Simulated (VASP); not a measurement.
# A VASP study of CdSe (Cadmoselite) (r2SCAN + rVV10): structure first, properties next, part 8 of 8

How well does r2SCAN + rVV10 reproduce what experiment finds for CdSe (Cadmoselite)? The cell is relaxed first, and properties follow on it. The start is a cell from a database of measured crystal structures.

VASP 6.6.1, plane waves and PAW; the level of theory is named at each step.

So far, gap on the k-mesh (eV): step 3 (full relaxation (r2SCAN + rVV10), r2SCAN with rVV10) 1.07; step 4 (second relaxation, r2SCAN with rVV10) 1.07; step 7 (total and projected DOS (r2SCAN + rVV10), r2SCAN with rVV10) 1.08; step 9 (independent-particle dielectric function (r2SCAN + rVV10), r2SCAN with rVV10) 1.08; step 11 (starting orbitals for the hybrid, r2SCAN) 1.12.

The database entry behind the starting cell differs from later determinations by our own check (inner coordinate of an old entry), so it need not match the best structure at ambient conditions.

## Step 12: Bands along the symmetry lines (HSE06)

This step: HSE06; plane waves and PAW (Cd, Se) (VASP 6.6.1).

HSE06 mixes in a quarter of exact exchange at short range, at far higher cost; in semiconductors this cures much of the gap error, while metals seldom gain.

File INCAR:

```
SYSTEM = CdSe
PREC = Accurate
ENCUT = 400
EDIFF = 1E-06
NELM = 100
ISMEAR = 0
SIGMA = 0.05
LREAL = .FALSE.
ALGO = Normal
LHFCALC = .TRUE.
AEXX = 0.25
GGA = PE
HFSCREEN = 0.2
LASPH = .TRUE.
NBANDS = 24
PRECFOCK = Fast
LORBIT = 11
LWAVE = .FALSE.
LCHARG = .FALSE.
KPAR = 4
```

File POSCAR:

```
CdSe
1.0
    4.3156289234      0.0000000000      0.0000000000
   -2.1578144617      3.7374442810      0.0000000000
    0.0000000000      0.0000000000      7.0446329691
Cd Se
2 2
Direct
    0.3333333333      0.6666666667      0.0046907969
    0.6666666667      0.3333333333      0.5046907969
    0.3333333333      0.6666666667      0.3803092031
    0.6666666667      0.3333333333      0.8803092031
```

File KPOINTS:

```
Automatic mesh
0
Gamma
4 4 2
0 0 0
```

File KPOINTS_OPT:

```
Line mode
6
Line-mode
Reciprocal
  0.00000000   0.00000000   0.00000000 GAMMA
  0.50000000   0.00000000   0.00000000 M

  0.50000000   0.00000000   0.00000000 M
  0.33333333   0.33333333   0.00000000 K

  0.33333333   0.33333333   0.00000000 K
  0.00000000   0.00000000   0.00000000 GAMMA

  0.00000000   0.00000000   0.00000000 GAMMA
  0.00000000   0.00000000   0.50000000 A

  0.00000000   0.00000000   0.50000000 A
  0.50000000   0.00000000   0.50000000 L

  0.50000000   0.00000000   0.50000000 L
  0.33333333   0.33333333   0.50000000 H

  0.33333333   0.33333333   0.50000000 H
  0.00000000   0.00000000   0.50000000 A

  0.50000000   0.00000000   0.50000000 L
  0.50000000   0.00000000   0.00000000 M

  0.33333333   0.33333333   0.00000000 K
  0.33333333   0.33333333   0.50000000 H
```

PAW data sets: Cd and Se (PBE family, release 64).

The WAVECAR or CHGCAR of an earlier step is read.

Command:

```sh
> mpirun -np 4 vasp_std
```

The program printed:

```text
[banner, memory and clock lines left out]
running    4 mpi-ranks, on    1 nodes
 distrk:  each k-point on    1 cores,    4 groups
 distr:  one band on    1 cores,    1 groups

 POSCAR found type information on POSCAR CdSe
 POSCAR found :  2 types and       4 ions
 LDA part: xc-table for (Slater+PW92), standard interpolation
 found WAVECAR, reading the header
 POSCAR, INCAR and KPOINTS ok, starting setup
 FFT: planning ... GRIDC
 FFT: planning ... GRID_SOFT
 FFT: planning ... GRID
 reading WAVECAR
 the WAVECAR file was read successfully
 initial charge from wavefunction
 entering main loop
       N       E                     dE             d eps       ncg     rms          rms(c)
DAV:   1    -0.136772786869E+02   -0.13677E+02   -0.43908E-01   384   0.568E+00    0.155E+00
DAV:   2    -0.136818694572E+02   -0.45908E-02   -0.42385E-02   432   0.204E+00    0.117E+00
DAV:   3    -0.136811327902E+02    0.73667E-03   -0.17121E-03   448   0.250E-01    0.698E-01
DAV:   4    -0.136810727930E+02    0.59997E-04   -0.53153E-04   440   0.110E-01    0.379E-01
DAV:   5    -0.136810543140E+02    0.18479E-04   -0.36888E-05   448   0.400E-02    0.214E-01
DAV:   6    -0.136810452745E+02    0.90395E-05   -0.68766E-06   416   0.167E-02    0.125E-01
DAV:   7    -0.136810440777E+02    0.11968E-05   -0.40575E-06   432   0.102E-02    0.737E-02
DAV:   8    -0.136810449991E+02   -0.92137E-06   -0.16060E-06   360   0.656E-03
   1 F= -.13681045E+02 E0= -.13681045E+02  d E =-.504426E-13
 Start KPOINTS_OPT (optional k-point list driver)
k-point batch [1-8\54]
       N       E                     dE             ncg
DAV:   1     0.222750354499E+03   -0.43757E+04      384
DAV:   2    -0.181832516732E+04   -0.20411E+04      432
DAV:   3    -0.194873215154E+04   -0.13041E+03      456
DAV:   4    -0.195132318515E+04   -0.25910E+01      464
DAV:   5    -0.195134274052E+04   -0.19555E-01      464
DAV:   6    -0.195134294419E+04   -0.20367E-03      448
DAV:   7    -0.195134294727E+04   -0.30742E-05      408
DAV:   8    -0.195134294734E+04   -0.76920E-07      320
[...]
k-point batch [49-54\54]
       N       E                     dE             ncg
DAV:   1     0.199893639758E+04   -0.57484E+04      288
DAV:   2     0.526834813331E+03   -0.14721E+04      304
DAV:   3     0.440269232119E+03   -0.86566E+02      368
DAV:   4     0.438699701107E+03   -0.15695E+01      336
DAV:   5     0.438688748968E+03   -0.10952E-01      344
DAV:   6     0.438688664173E+03   -0.84796E-04      336
DAV:   7     0.438688663415E+03   -0.75822E-06      256
```

Run time: 20 min. Hardware: 4 MPI ranks of AMD EPYC 7R43, shared host; peak memory 1.1 GiB.

From OUTCAR (step 12):

```text
   k-points           NKPTS =      8   k-points in BZ     NKDIM =     32   number of bands    NBANDS=     24

   NELECT =      36.0000    total number of electrons

  exchange ACFDT corr.  =         0.00000000  see jH, gK, PRB 81, 115126

 E-fermi :   0.5116

 k-point     1 :       0.0000    0.0000    0.0000
  band No.  band energies     occupation
    ...
     14      -0.5415      2.00000
     15      -0.5415      2.00000
     16       0.2195      2.00000
     17       0.2652      2.00000
     18       0.2653      2.00000
     19       1.8823      0.00000
     20       3.4670      0.00000
     21       7.1839      0.00000
     22       7.1839      0.00000
     23       7.4810      0.00000
    ...

 POSITION                                       TOTAL-FORCE (eV/Angst)
 -----------------------------------------------------------------------------------
     -0.00000      2.49163      0.03304        -0.000000      0.000000      0.011181
      2.15781      1.24581      3.55536         0.000000     -0.000000      0.011181
     -0.00000      2.49163      2.67914        -0.000000      0.000000     -0.011181
      2.15781      1.24581      6.20146         0.000000      0.000000     -0.011181
 -----------------------------------------------------------------------------------
    total drift:                                0.000001      0.000001     -0.000269

  FREE ENERGIE OF THE ION-ELECTRON SYSTEM (eV)
  ---------------------------------------------------
  free  energy   TOTEN  =       -13.6810449991 eV

  energy  without entropy=      -13.6810449991  energy(sigma->0) =      -13.68104500

[... 8 parts as in an earlier step ...]

[... 8 further parts left out ...]
```

The k-mesh is coarse for exact exchange; levels may shift by about 0.1 eV on a finer one.

Numbers from this step:

```yaml
scf_cycles: 8
free_energy_toten: -13.68 eV
fermi_energy: 0.5116 eV
least_gap_on_mesh_and_path: 1.617 eV
least_direct_gap_on_mesh_and_path: 1.617 eV
```

Electronic bands along the path, in eV, zero at the valence-band top; v1 is the highest filled band, c1 the lowest empty one:

```csv
point,v4,v3,v2,v1,c1,c2,c3,c4
Γ,-0.81,-0.05,0.00,0.00,1.62,3.20,6.92,6.92
0.40 of the way,-1.70,-1.26,-0.36,-0.28,3.17,4.37,6.19,7.15
M,-2.79,-1.95,-1.39,-0.80,4.24,4.28,5.67,7.30
0.60 of the way,-2.90,-2.30,-1.60,-1.47,5.17,5.38,5.60,7.26
K,-3.21,-1.98,-1.98,-1.78,5.08,5.94,5.94,7.97
0.60 of the way,-2.12,-1.41,-0.48,-0.45,3.51,4.77,6.08,6.76
Γ,-0.81,-0.05,0.00,0.00,1.62,3.20,6.92,6.92
0.60 of the way,-0.65,-0.65,-0.18,-0.18,2.83,3.33,6.69,7.05
A,-0.42,-0.42,-0.42,-0.42,3.36,3.36,6.89,6.93
0.40 of the way,-1.29,-1.29,-0.80,-0.80,4.34,4.34,6.00,6.00
L,-1.42,-1.42,-1.42,-1.42,3.89,3.89,5.85,5.85
0.40 of the way,-1.92,-1.92,-1.26,-1.26,4.29,4.29,6.14,6.14
H,-2.57,-2.57,-1.18,-1.18,4.78,4.78,6.74,6.74
0.60 of the way,-1.35,-1.35,-1.01,-1.01,4.62,4.62,5.90,5.90
A,-0.42,-0.42,-0.42,-0.42,3.36,3.36,6.89,6.93
jump to L,-1.42,-1.42,-1.42,-1.42,3.89,3.89,5.85,5.85
0.60 of the way,-2.44,-1.85,-1.24,-0.92,3.85,4.32,6.10,6.50
M,-2.79,-1.95,-1.39,-0.80,4.24,4.28,5.67,7.30
jump to K,-3.21,-1.98,-1.98,-1.78,5.08,5.94,5.94,7.97
0.40 of the way,-3.09,-1.94,-1.69,-1.69,5.41,5.55,5.55,7.64
H,-2.57,-2.57,-1.18,-1.18,4.78,4.78,6.74,6.74
```

Of the projections kept (Cd, Se), the largest for each band there; the rest of the weight can lie on other orbitals:

```csv
point,v4,v3,v2,v1,c1,c2,c3,c4
Γ,Se 0.81,Se 0.83,Se 0.83,Se 0.83,Cd 0.57,Cd 0.68,Cd 0.75,Cd 0.76
M,Se 0.76,Se 0.81,Se 0.78,Se 0.82,Cd 0.54,Cd 0.70,Se 0.57,Se 0.61
K,Se 0.79,Se 0.78,Se 0.78,Se 0.78,Cd 0.64,Se 0.55,Se 0.55,Se 0.79
Γ,Se 0.81,Se 0.83,Se 0.83,Se 0.83,Cd 0.57,Cd 0.68,Cd 0.75,Cd 0.76
A,Se 0.82,Se 0.82,Se 0.82,Se 0.82,Cd 0.54,Cd 0.54,Se 0.58,Se 0.56
L,Se 0.80,Se 0.80,Se 0.81,Se 0.81,Cd 0.65,Cd 0.65,Cd 0.64,Cd 0.64
```

The electronic bands as a text plot (rows in eV, shown from -8.0 to 5.8 only):

```
    5.6 |      ++++++ ++++                +              +  ++++
    5.0 |         ++++    ++                  ++++++         + ++
    4.4 |  +++++++      ++           +++    ++      ++   ++++
    3.8 | +  ++             ++      +   ++++          ++ +++
    3.2 |+ ++             ++  ++++++                    +
    2.7 |                   ++   +
    2.1 | +                    ++
    1.5 |+                    +
    0.9 |
    0.4 |
   -0.2 |****             **********                    *
   -0.8 |**  *****      **  ******  ***             ****  ***
   -1.4 | **********  **  ****   *   *****************   ****  **
   -1.9 |  **  ***  **  ****                *     **     *******
   -2.5 |    ** ****  ******      ***        *****      *  **   *
   -3.1 |    ***   *******           **             ****     ***
   -3.7 |      *********         *     *          **        *
   -4.3 |  ********** ******** **       **********       ********
   -4.8 |**                   *
   -5.4 |
   -6.0 |
   -6.6 |
   -7.1 |
   -7.7 |
         Γ      M    K        Γ   A       L    H       A|L M|K  H
```

The gap moves by +0.54 eV against r2SCAN with rVV10, which ran on another mesh.

## Step 13: Band structure (TB-mBJ)

This step: TB-mBJ; plane waves and PAW (Cd, Se) (VASP 6.6.1).

Levels along the symmetry lines show where the bands peak and cross; KPOINTS_OPT computes them in the converged potential. TB-mBJ is a local potential fitted to gaps: it costs far less than a hybrid but gives no energy.

File INCAR:

```
SYSTEM = CdSe
PREC = Accurate
ENCUT = 400
EDIFF = 1E-06
NELM = 150
ISMEAR = 0
SIGMA = 0.05
LREAL = .FALSE.
ALGO = Normal
METAGGA = MBJ
LASPH = .TRUE.
NBANDS = 32
LORBIT = 11
LWAVE = .FALSE.
LCHARG = .FALSE.
KPAR = 4
```

POSCAR is that of step 12.

File KPOINTS:

```
Automatic mesh
0
Gamma
6 6 3
0 0 0
```

Changes to KPOINTS_OPT since step 12:

```diff
@@ -1,3 +1,3 @@
 Line mode
-6
+16
 Line-mode
```

Command:

```sh
> mpirun -np 4 vasp_std
```

The program printed:

```text
[... set-up lines as in an earlier step ...]
 entering main loop
       N       E                     dE             d eps       ncg     rms          rms(c)
DAV:   1     0.999022521779E+03    0.99902E+03   -0.14583E+04   904   0.826E+02
DAV:   2     0.792704395008E+03   -0.20632E+03   -0.19875E+03  1032   0.242E+02
DAV:   3     0.783621165577E+03   -0.90832E+01   -0.90416E+01  1088   0.514E+01
DAV:   4     0.783571474754E+03   -0.49691E-01   -0.49687E-01   944   0.380E+00
DAV:   5     0.783571134852E+03   -0.33990E-03   -0.33990E-03  1104   0.278E-01    0.131E+01
DAV:   6     0.783594781559E+03    0.23647E-01   -0.14441E+01  1032   0.322E+01    0.191E+01
DAV:   7     0.784139028736E+03    0.54425E+00   -0.86474E-01   968   0.628E+00    0.171E+01
DAV:   8     0.783702385909E+03   -0.43664E+00   -0.16140E-01  1048   0.228E+00    0.188E+01
DAV:   9     0.782343361940E+03   -0.13590E+01   -0.44315E+00   936   0.120E+01    0.408E+01
DAV:  10     0.784001601169E+03    0.16582E+01   -0.46833E-01  1032   0.298E+00    0.406E+01
DAV:  11     0.783852928331E+03   -0.14867E+00   -0.78776E-01   936   0.568E+00    0.312E+01
DAV:  12     0.785192389340E+03    0.13395E+01   -0.13897E+00   952   0.838E+00    0.131E+01
DAV:  13     0.787351054534E+03    0.21587E+01   -0.15289E+00  1040   0.869E+00    0.529E+00
DAV:  14     0.786944604627E+03   -0.40645E+00   -0.26900E-01   968   0.308E+00    0.282E+00
DAV:  15     0.786805722029E+03   -0.13888E+00   -0.10162E-01  1008   0.126E+00    0.241E+00
DAV:  16     0.786764849034E+03   -0.40873E-01   -0.54845E-03   984   0.282E-01    0.213E+00
DAV:  17     0.786398982783E+03   -0.36587E+00   -0.47119E-02   928   0.143E+00    0.246E+00
DAV:  18     0.786435726741E+03    0.36744E-01   -0.12535E-02  1056   0.565E-01    0.247E+00
DAV:  19     0.786417258309E+03   -0.18468E-01   -0.59284E-04  1000   0.132E-01    0.242E+00
DAV:  20     0.786286652665E+03   -0.13061E+00   -0.14364E-02   952   0.466E-01    0.293E+00
DAV:  21     0.786377893161E+03    0.91240E-01   -0.66307E-03   984   0.402E-01    0.272E+00
DAV:  22     0.786377919540E+03    0.26379E-04   -0.44810E-03  1000   0.263E-01    0.261E+00
DAV:  23     0.786482857382E+03    0.10494E+00   -0.74936E-03   976   0.342E-01    0.234E+00
DAV:  24     0.786746509416E+03    0.26365E+00   -0.86656E-02   976   0.106E+00    0.171E+00
DAV:  25     0.786890605882E+03    0.14410E+00   -0.58053E-02  1080   0.106E+00    0.170E+00
DAV:  26     0.786863272519E+03   -0.27333E-01   -0.75758E-03   928   0.511E-01    0.200E+00
DAV:  27     0.786943824028E+03    0.80552E-01   -0.32974E-03   928   0.268E-01    0.181E+00
DAV:  28     0.786932970525E+03   -0.10854E-01   -0.20867E-03  1008   0.224E-01    0.195E+00
DAV:  29     0.786960360486E+03    0.27390E-01   -0.22066E-04   976   0.982E-02    0.188E+00
DAV:  30     0.786939886245E+03   -0.20474E-01   -0.13712E-04   984   0.658E-02    0.199E+00
[...]
DAV:  59     0.787987239933E+03    0.62136E-04   -0.40664E-08   448   0.124E-03    0.540E-04
DAV:  60     0.787987189394E+03   -0.50540E-04   -0.67634E-09   448   0.430E-04    0.357E-04
DAV:  61     0.787987221605E+03    0.32211E-04   -0.79570E-10   448   0.166E-04    0.531E-04
DAV:  62     0.787987168084E+03   -0.53521E-04   -0.38181E-10   448   0.142E-04    0.217E-04
DAV:  63     0.787987157016E+03   -0.11068E-04   -0.33601E-10   448   0.920E-05    0.195E-04
DAV:  64     0.787987146431E+03   -0.10585E-04   -0.19097E-11   448   0.234E-05    0.166E-04
DAV:  65     0.787987124818E+03   -0.21613E-04   -0.12284E-10   448   0.495E-05    0.342E-05
DAV:  66     0.787987122903E+03   -0.19151E-05   -0.17751E-11   448   0.204E-05    0.396E-05
DAV:  67     0.787987119356E+03   -0.35470E-05   -0.38646E-12   448   0.779E-06    0.245E-05
DAV:  68     0.787987117508E+03   -0.18482E-05   -0.75048E-12   448   0.715E-06    0.164E-05
DAV:  69     0.787987113631E+03   -0.38771E-05    0.99542E-13   448   0.658E-06    0.451E-06
DAV:  70     0.787987113843E+03    0.21298E-06    0.24245E-12   448   0.494E-06
   1 F= 0.78798711E+03 E0= 0.78798711E+03  d E =-.214141E-16
 Start KPOINTS_OPT (optional k-point list driver)
k-point batch [1-14\144]
       N       E                     dE             ncg
DAV:   1     0.572660322030E+03   -0.48018E+04      920
DAV:   2    -0.233974530101E+04   -0.29124E+04     1000
DAV:   3    -0.246646186969E+04   -0.12672E+03     1088
DAV:   4    -0.246722513654E+04   -0.76327E+00      960
DAV:   5    -0.246723239172E+04   -0.72552E-02     1096
DAV:   6    -0.246723252938E+04   -0.13766E-03     1016
DAV:   7    -0.246723253260E+04   -0.32200E-05     1048
DAV:   8    -0.246723253269E+04   -0.93581E-07      704
[...]
k-point batch [141-144\144]
       N       E                     dE             ncg
DAV:   1     0.102924839150E+05   -0.37415E+04      256
DAV:   2     0.946256413620E+04   -0.82992E+03      296
DAV:   3     0.942741267772E+04   -0.35151E+02      320
DAV:   4     0.942722172169E+04   -0.19096E+00      280
DAV:   5     0.942721993023E+04   -0.17915E-02      320
DAV:   6     0.942721989840E+04   -0.31828E-04      280
DAV:   7     0.942721989769E+04   -0.70692E-06      304
```

Elapsed: 4.2 min, on 4 MPI ranks; peak memory 0.78 GiB.

From OUTCAR (step 13):

```text
   NELECT =      36.0000    total number of electrons

 E-fermi :   1.3840

 k-point     1 :       0.0000    0.0000    0.0000
  band No.  band energies     occupation
    ...
     14       0.4411      2.00000
     15       0.4411      2.00000
     16       1.0670      2.00000
     17       1.1063      2.00000
     18       1.1064      2.00000
     19       3.1019      0.00000
     20       4.4266      0.00000
     21       7.8233      0.00000
     22       7.8238      0.00000
     23       8.0630      0.00000
    ...

  Total      -59.0251898    -59.0251898    -59.1385666      0.0000000      0.0000000      0.0000000
  in kB     -832.2825363   -832.2825363   -833.8812016      0.0000000      0.0000000      0.0000000
  external PRESSURE =    -832.8154247 kB  Pullay stress =       0.0000000 kB

 POSITION                                       TOTAL-FORCE (eV/Angst)
 -----------------------------------------------------------------------------------
     -0.00000      2.49163      0.03304         0.000000     -0.000000     -0.010356
      2.15781      1.24581      3.55536        -0.000000     -0.000000     -0.010356
     -0.00000      2.49163      2.67914        -0.000000      0.000000      0.010356
      2.15781      1.24581      6.20146         0.000000     -0.000000      0.010356
 -----------------------------------------------------------------------------------
    total drift:                                0.000001      0.000002     -0.020627

  FREE ENERGIE OF THE ION-ELECTRON SYSTEM (eV)
  ---------------------------------------------------
  free  energy   TOTEN  =       787.9871138435 eV

  energy  without entropy=      787.9871138435  energy(sigma->0) =      787.98711384

[... 9 parts as in an earlier step ...]

[... 8 further parts left out ...]
```

This functional is a potential without an energy, so its energies, forces and stress mean nothing and are not read.

This step gave:

| Property | Result |
| --- | --- |
| SCF cycles | 70 |
| bands | 32 |
| irreducible k-points | 14 |
| Fermi energy | 1.384 eV |
| least gap on mesh and path | 1.996 eV |
| least direct gap on mesh and path | 1.996 eV |

Electronic bands along the path, in eV, zero at the valence-band top; v1 is the highest filled band, c1 the lowest empty one:

```csv
point,v4,v3,v2,v1,c1,c2,c3,c4
Γ,-0.67,-0.04,0.00,0.00,2.00,3.32,6.72,6.72
0.47 of the way,-1.62,-1.14,-0.39,-0.30,3.48,4.41,6.06,6.81
M,-2.32,-1.63,-1.13,-0.66,4.19,4.29,5.60,7.04
0.53 of the way,-2.35,-1.92,-1.27,-1.13,4.87,5.17,5.41,7.09
K,-2.66,-1.63,-1.63,-1.46,5.17,5.55,5.55,7.82
0.53 of the way,-2.00,-1.34,-0.53,-0.48,3.84,4.86,6.02,6.40
Γ,-0.67,-0.04,0.00,0.00,2.00,3.32,6.72,6.72
0.53 of the way,-0.56,-0.56,-0.12,-0.12,2.83,3.42,6.57,6.79
A,-0.34,-0.34,-0.34,-0.34,3.45,3.45,6.74,6.74
0.47 of the way,-1.15,-1.15,-0.74,-0.74,4.36,4.36,5.87,5.87
L,-1.19,-1.19,-1.18,-1.18,3.98,3.98,5.67,5.67
0.47 of the way,-1.67,-1.67,-1.04,-1.04,4.39,4.39,6.04,6.04
H,-2.11,-2.11,-0.99,-0.99,4.70,4.70,6.69,6.69
0.47 of the way,-1.25,-1.25,-1.07,-1.07,4.67,4.67,5.94,5.94
A,-0.34,-0.34,-0.34,-0.34,3.45,3.45,6.74,6.74
jump to L,-1.19,-1.19,-1.18,-1.18,3.98,3.98,5.67,5.67
0.53 of the way,-1.94,-1.52,-0.99,-0.80,3.85,4.34,5.95,6.13
M,-2.32,-1.63,-1.13,-0.66,4.19,4.29,5.60,7.04
jump to K,-2.66,-1.63,-1.63,-1.46,5.17,5.55,5.55,7.82
0.47 of the way,-2.53,-1.64,-1.34,-1.34,5.19,5.19,5.56,7.26
H,-2.11,-2.11,-0.99,-0.99,4.70,4.70,6.69,6.69
```

Of the projections kept (Cd, Se), the largest for each band there; the rest of the weight can lie on other orbitals:

```csv
point,v4,v3,v2,v1,c1,c2,c3,c4
Γ,Se 0.82,Se 0.83,Se 0.83,Se 0.83,Cd 0.56,Cd 0.66,Cd 0.72,Cd 0.72
M,Se 0.78,Se 0.82,Se 0.80,Se 0.82,Cd 0.54,Cd 0.67,Se 0.56,Se 0.61
K,Se 0.81,Se 0.79,Se 0.79,Se 0.79,Cd 0.61,Se 0.54,Se 0.54,Se 0.67
Γ,Se 0.82,Se 0.83,Se 0.83,Se 0.83,Cd 0.56,Cd 0.66,Cd 0.72,Cd 0.72
A,Se 0.82,Se 0.82,Se 0.82,Se 0.82,Cd 0.54,Cd 0.54,Se 0.58,Se 0.58
L,Se 0.81,Se 0.81,Se 0.82,Se 0.82,Cd 0.63,Cd 0.63,Cd 0.61,Cd 0.61
```

The gap moves by +0.92 eV against r2SCAN with rVV10.

## Step 14: Results

| Item | Value |
| --- | --- |
| relaxed volume | 28.41 Å³/atom |
| relaxed conventional cell a, b, c | 4.316, 4.316, 7.045 Å; angles 90.0, 90.0, 120.0° |
| space group after relaxing, within 0.02 Å | P6_3mc (No. 186) |
| band gap | 1.07 eV, direct |
| gap among the points of the DOS mesh alone, an upper bound | 1.08 eV |
| highest zone-centre mode | 190 cm⁻¹ |
| strongest peak of ε2, mean over directions | 5.00 eV |
| ε1 at zero frequency, no local fields, mean | 6.75 |
| band gap (r2SCAN + rVV10 + SOC) | 0.957 eV, direct |
| band gap (HSE06) | 1.62 eV, direct |
| band gap (TB-mBJ) | 2.00 eV, direct |

With r2SCAN + rVV10, CdSe (Cadmoselite) relaxes to 28.41 Å³/atom in space group P6_3mc (held by the symmetry of the run) and has a direct gap of 1.07 eV (1.62 eV with HSE06). Against the listed cell the volume lies +1.1 % (a +0.4 %, c +0.4 %). Vibrations at Γ (r2SCAN + rVV10): The highest mode in this list at Γ, 190.4 cm⁻¹, is mostly motion of Se (85 % of the kinetic energy). Band structure (r2SCAN + rVV10 + SOC): The path shows a direct gap of 0.96 eV (valence top at Γ, conduction bottom at Γ). Bands along the symmetry lines (HSE06): The path shows a direct gap of 1.62 eV (valence top at Γ, conduction bottom at Γ). Band structure (TB-mBJ): On this path the gap is direct, 2.00 eV, with the valence top at Γ and the conduction bottom at Γ. The other levels ran on the cell relaxed with r2SCAN + rVV10, and without spin-orbit coupling unless named. Semilocal functionals usually underestimate gaps. Modes at Γ alone can't show that the crystal is stable at other wave vectors, and the LO-TO splitting is not included. No search among competing phases was made, and a listed structure need not be the one stable at ambient conditions. All values are for a static lattice at zero temperature.

Calculation against experiment:

| quantity | measured | r2SCAN with rVV10 |
| --- | --- | --- |
| lattice constant a (Å) | 4.2996 | 4.316 (+0.4 %) |
| lattice constant c (Å) | 7.0113 | 7.045 (+0.5 %) |

Measured values from arxiv:1211.7126 (2012).

Verdict: The lattice constant a is off by +0.4 %: good agreement. The lattice constant c is off by +0.5 %: good agreement. The grades are ours: good and fair within 0.7 and 1.5 % for the lattice constant a and 0.8 and 2 % for the lattice constant c. For lattice constants the calculation has a static lattice, without zero-point motion or thermal expansion. As a rule both would widen the computed cell, so the excess over experiment is if anything larger than shown.

[Lines on the potential files, build, host, timing and source positions are cut from VASP's logs without a mark.]

[Logs are printed without paths, hosts, clocks, repeated set-up lines and the standing remarks that a program may print on its own settings, such as how far it seeks lower states.]

[Hosts, paths, dates, database ids (printed as entryN), source tags and the programs' standing remarks are cut or masked in the printed files.]

[A measured line is paired with the nearest computed mode of its activity, which favours agreement.]

[In band tables of VASP the shares of atoms and orbitals are scaled to a sum of 1 inside the atoms' spheres.]
